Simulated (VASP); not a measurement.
# CsLuS2 (R-3m) in VASP: single point with PBEsol

Aim: the single point of CsLuS2 with PBEsol.

Program: VASP 6.6.1. These are calculated values, not measurements. Logs are shortened: lines on timing, memory, paths and dates and some standing lists are left out, and cuts for length are marked.

**1. The cell of the first run**

The structure is trigonal, space group R-3m (No. 166). Conventional cell: a = 3.951 Å, b = 3.951 Å, c = 23.722 Å, α = 90.00°, β = 90.00°, γ = 120.00°. Within 4.6 Å of Cs (site symmetry -3m) lie 6 S at 3.40 Å and 6 Cs at 3.95 Å and 6 Lu at 4.56 Å. Lu (site symmetry -3m) has 6 S at 2.69 Å within 3.6 Å. Within 3.7 Å of S (site symmetry 3m) lie 3 Lu at 2.69 Å and 3 Cs at 3.40 Å and 3 S at 3.66 Å.

**2. Single point, PBEsol, non-collinear spin, zero start, spin-orbit coupling**

Input file INCAR:

```
PREC = Accurate
ENCUT = 520
EDIFF = 1E-6
ISMEAR = 0
SIGMA = 0.01
LREAL = F
LASPH = T
NELM = 150
ALGO = Normal
ISIF = 2
LWAVE = F
LCHARG = F
MAGMOM = 0 0 0 0 0 0 0 0 0 0 0 0
LORBIT = 11
LSORBIT = T
GGA_COMPAT = F
LORBMOM = T
GGA = PS
NBANDS = 60
```

Input file KPOINTS:

```
Automatic mesh
0
Gamma
  6 6 6
```

Input file POSCAR:

```
CsLuS2
1.0
    1.9755569384      1.1405883302      7.9074670636
   -1.9755569384      1.1405883302      7.9074670636
    0.0000000000     -2.2811766603      7.9074670637
Cs Lu S
1 1 2
Direct
    0.0000000000      0.0000000000      0.0000000000
    0.5000000000      0.5000000000      0.5000000000
    0.7730060600      0.7730060600      0.7730060600
    0.2269939400      0.2269939400      0.2269939400
```

Potentials or basis: VASP PAW PBE potentials, release 64 (Cs_sv, Lu, S).

Started as:

```console
$ cat potpaw_PBE.64/Cs_sv/POTCAR potpaw_PBE.64/Lu/POTCAR potpaw_PBE.64/S/POTCAR > POTCAR
$ mpirun -np 1 vasp_ncl > vasp.out
```

OUTCAR:

```text
PREC = Accurate
   ENCUT = 520
   EDIFF = 1E-6
   ISMEAR = 0
   LREAL = F
   LASPH = T
   NELM = 150
   ISIF = 2
   LORBIT = 11
   LSORBIT = T
   GGA = PS

 ion  position               nearest neighbor table
   1  0.000  0.000  0.000-
   2  0.500  0.500  0.500-   4 2.69   4 2.69   3 2.69   3 2.69   4 2.69   3 2.69
   3  0.773  0.773  0.773-   2 2.69   2 2.69   2 2.69
   4  0.227  0.227  0.227-   2 2.69   2 2.69   2 2.69

  LATTYP: Found a trigonal (rhomboedric) cell.
 ALAT       =     8.2299333119
 COS(alpha) =     0.8847564930

  Lattice vectors:

 A1 = (   1.9755569384,   1.1405883302,   7.9074670636)
 A2 = (  -1.9755569384,   1.1405883302,   7.9074670636)
 A3 = (   0.0000000000,  -2.2811766603,   7.9074670637)

Analysis of symmetry for initial positions (statically):
=====================================================================
 Subroutine PRICEL returns:
 Original cell was already a primitive cell.

 Routine SETGRP: Setting up the symmetry group for a
 trigonal (rhombohedral) supercell.

 Subroutine GETGRP returns: Found 12 space group operations
 (whereof 12 operations were pure point group operations)
 out of a pool of 12 trial point group operations.

The static configuration has the point symmetry D_3d.

Analysis of symmetry for dynamics (positions and initial velocities):
=====================================================================
 Subroutine PRICEL returns:
 Original cell was already a primitive cell.

 Routine SETGRP: Setting up the symmetry group for a
 trigonal (rhombohedral) supercell.

 Subroutine GETGRP returns: Found 12 space group operations
 (whereof 12 operations were pure point group operations)
 out of a pool of 12 trial point group operations.

The dynamic configuration has the point symmetry D_3d.

Analysis of structural, dynamic, and magnetic symmetry:
=====================================================================
 Subroutine PRICEL returns:
 Original cell was already a primitive cell.

 Routine SETGRP: Setting up the symmetry group for a
 trigonal (rhombohedral) supercell.

 Subroutine GETGRP returns: Found 12 space group operations
 (whereof 12 operations were pure point group operations)
 out of a pool of 12 trial point group operations.

The overall configuration has the point symmetry D_3d.

 Subroutine INISYM returns: Found 12 space group operations
 (whereof 12 operations are pure point group operations),
 and found     1 'primitive' translations

----------------------------------------------------------------------------------------

                                     Primitive cell

  volume of cell :     106.9072

  direct lattice vectors                    reciprocal lattice vectors
     1.975556938  1.140588330  7.907467064     0.253093186  0.146123419  0.042154249
    -1.975556938  1.140588330  7.907467064    -0.253093186  0.146123419  0.042154249
     0.000000000 -2.281176660  7.907467064     0.000000000 -0.292246838  0.042154249

  length of vectors
     8.229933312  8.229933312  8.229933312     0.295271392  0.295271392  0.295271392

  position of ions in fractional coordinates (direct lattice)
     0.000000000  0.000000000  0.000000000
     0.500000000  0.500000000  0.500000000
     0.773006060  0.773006060  0.773006060
     0.226993940  0.226993940  0.226993940

  ion indices of the primitive-cell ions
   primitive index   ion index
                 1           1
                 2           2
                 3           3
                 4           4

----------------------------------------------------------------------------------------

[... 120 lines left out ...]

  energy without entropy =      -22.85392201  energy(sigma->0) =      -22.85392201

 E-fermi :   2.6869     XC(G=0):  -9.7424

 val. band max:        2.4903086305   @ k =   0.0000   0.0000   0.0000
 cond. band min:       4.2476298227   @ k =   0.5000   0.5000  -0.0000
 fundamental gap:      1.7573211921
 Fermi energy:         2.6869379869

 k-point     1 :       0.0000    0.0000    0.0000
  band No.  band energies     occupation
      1     -52.5250      1.00000
      2     -52.5250      1.00000
      3     -27.4323      1.00000
      4     -27.4323      1.00000
      5     -21.2849      1.00000
      6     -21.2849      1.00000
[... 1453 lines left out ...]
     57       8.5975      0.00000
     58       8.5976      0.00000

 [... further k-points ...]

 [bands above 58 left out]

------------------------ aborting loop because EDIFF is reached ----------------------------------------

  FORCE on cell =-STRESS in cart. coord.  units (eV):
  Direction    XX          YY          ZZ          XY          YZ          ZX
  --------------------------------------------------------------------------------------
  -------------------------------------------------------------------------------------
  Total        0.1312438      0.1312438      0.1078773      0.0000000     -0.0000000      0.0000000
  in kB        1.9669002      1.9669002      1.6167152      0.0000000     -0.0000000      0.0000000
  external PRESSURE =       1.8501719 kB  Pullay stress =       0.0000000 kB

 VOLUME and BASIS-vectors are now :
 -----------------------------------------------------------------------------
  energy-cutoff  :      520.00
  volume of cell :      106.91
      direct lattice vectors                 reciprocal lattice vectors
     1.975556938  1.140588330  7.907467064     0.253093186  0.146123419  0.042154249
    -1.975556938  1.140588330  7.907467064    -0.253093186  0.146123419  0.042154249
     0.000000000 -2.281176660  7.907467064     0.000000000 -0.292246838  0.042154249

 POSITION                                       TOTAL-FORCE (eV/Angst)
 -----------------------------------------------------------------------------------
      0.00000      0.00000      0.00000         0.000000     -0.000000     -0.000000
      0.00000      0.00000     11.86120         0.000000      0.000000     -0.000000
      0.00000      0.00000     18.33756         0.000000     -0.000000     -0.013379
      0.00000      0.00000      5.38484         0.000000      0.000000      0.013379
 -----------------------------------------------------------------------------------
    total drift:                                0.000000      0.000000      0.000000

  FREE ENERGIE OF THE ION-ELECTRON SYSTEM (eV)
  ---------------------------------------------------
  free  energy   TOTEN  =       -22.8539220071 eV

  energy  without entropy=      -22.8539220071  energy(sigma->0) =      -22.85392201

 orbital moment (x)

 # of ion     p       d       f       tot
 ------------------------------------------------
  1         0.000   0.000   0.000   0.000
  2        -0.000  -0.000  -0.000  -0.000
  3        -0.000   0.000   0.000  -0.000
  4        -0.000   0.000   0.000  -0.000
 ------------------------------------------------
           -0.000  -0.000  -0.000  -0.000

 orbital moment (y)

 # of ion     p       d       f       tot
 ------------------------------------------------
  1        -0.000   0.000   0.000  -0.000
  2        -0.000  -0.000  -0.000  -0.000
  3        -0.000   0.000   0.000  -0.000
  4        -0.000   0.000   0.000  -0.000
 ------------------------------------------------
           -0.000  -0.000  -0.000  -0.000

 orbital moment (z)

 # of ion     p       d       f       tot
 ------------------------------------------------
  1         0.000   0.000   0.000   0.000
  2         0.000  -0.000   0.000  -0.000
  3         0.000   0.000   0.000   0.000
  4         0.000   0.000   0.000   0.000
 ------------------------------------------------
            0.000  -0.000   0.000  -0.000

 Spin-Orbit-Coupling matrix elements

 Ion:    1  E_soc:     -0.3303326
 l=   1
     0.0000000    -0.0549373    -0.0551868
    -0.0549373     0.0000000    -0.0549373
    -0.0551868    -0.0549373     0.0000000
 l=   2
     0.0000000    -0.0000089     0.0000000    -0.0000089    -0.0000174
    -0.0000089     0.0000000    -0.0000207    -0.0000104    -0.0000089
     0.0000000    -0.0000207     0.0000000    -0.0000207     0.0000000
    -0.0000089    -0.0000104    -0.0000207     0.0000000    -0.0000089
    -0.0000174    -0.0000089     0.0000000    -0.0000089     0.0000000
 l=   3
     0.0000000     0.0000000     0.0000000     0.0000000     0.0000000     0.0000000     0.0000000
     0.0000000     0.0000000     0.0000000     0.0000000     0.0000000     0.0000000     0.0000000
     0.0000000     0.0000000     0.0000000     0.0000000     0.0000000     0.0000000     0.0000000
     0.0000000     0.0000000     0.0000000     0.0000000     0.0000000     0.0000000     0.0000000
[... 49 lines left out ...]
 l=   2
     0.0000000     0.0000000     0.0000000     0.0000000     0.0000000
     0.0000000     0.0000000     0.0000000     0.0000000     0.0000000
     0.0000000     0.0000000     0.0000000     0.0000000     0.0000000
     0.0000000     0.0000000     0.0000000     0.0000000     0.0000000
     0.0000000     0.0000000     0.0000000     0.0000000     0.0000000
 l=   3
     0.0000000     0.0000000     0.0000000     0.0000000     0.0000000     0.0000000     0.0000000
     0.0000000     0.0000000     0.0000000     0.0000000     0.0000000     0.0000000     0.0000000
     0.0000000     0.0000000     0.0000000     0.0000000     0.0000000     0.0000000     0.0000000
     0.0000000     0.0000000     0.0000000     0.0000000     0.0000000     0.0000000     0.0000000
     0.0000000     0.0000000     0.0000000     0.0000000     0.0000000     0.0000000     0.0000000
     0.0000000     0.0000000     0.0000000     0.0000000     0.0000000     0.0000000     0.0000000
     0.0000000     0.0000000     0.0000000     0.0000000     0.0000000     0.0000000     0.0000000

 total charge

# of ion       s       p       d       f       tot
--------------------------------------------------
    1        1.849   4.679   0.060   0.000   6.589
    2        2.229   6.107   0.788  14.028  23.152
    3        1.315   2.442   0.000   0.000   3.757
    4        1.315   2.442   0.000   0.000   3.757
--------------------------------------------------
tot          6.709  15.671   0.848  14.028  37.255

 magnetization (x)

# of ion       s       p       d       f       tot
--------------------------------------------------
    1       -0.000   0.000  -0.000   0.000  -0.000
    2        0.000   0.000   0.000   0.000   0.000
    3        0.000   0.000   0.000   0.000   0.000
    4        0.000   0.000   0.000   0.000   0.000
--------------------------------------------------
tot          0.000   0.000   0.000   0.000   0.000

 magnetization (y)

# of ion       s       p       d       f       tot
--------------------------------------------------
    1       -0.000   0.000   0.000   0.000   0.000
    2        0.000   0.000   0.000   0.000   0.000
    3        0.000   0.000   0.000   0.000   0.000
    4        0.000   0.000   0.000   0.000   0.000
--------------------------------------------------
tot          0.000   0.000   0.000   0.000   0.000

 magnetization (z)

# of ion       s       p       d       f       tot
--------------------------------------------------
    1        0.000   0.000   0.000   0.000   0.000
    2        0.000   0.000   0.000   0.000   0.000
    3        0.000   0.000   0.000   0.000   0.000
    4        0.000   0.000   0.000   0.000   0.000
--------------------------------------------------
tot          0.000   0.000   0.000   0.000   0.000
```

Run time: 30 min. Hardware: 1 thread of Intel Xeon 6975P-C (Granite Rapids), shared host; peak memory 1.6 GiB.

What came out:

```yaml
Free_energy: -22.8539 eV
Pressure: 0.2 GPa
Largest_force: 0.013 eV/Å
Net_moment: 0.00 μB per cell
Valence_electrons_inside_the_program's_atomic_spheres: Cs 6.59; Lu 23.15; S 3.76
```

Forces on the atoms (eV/Å):
```
Cs   0.000  0.000  0.000
Lu   0.000  0.000  0.000
S    0.000  0.000 -0.013
S    0.000  0.000  0.013
```

Moments on the atoms (μB; x, y, z):
```
Cs  0.00 0.00 0.00
Lu  0.00 0.00 0.00
S   0.00 0.00 0.00
S   0.00 0.00 0.00
```

Caveat: the PAW data sets were made with another functional, which shifts forces and pressure a little.
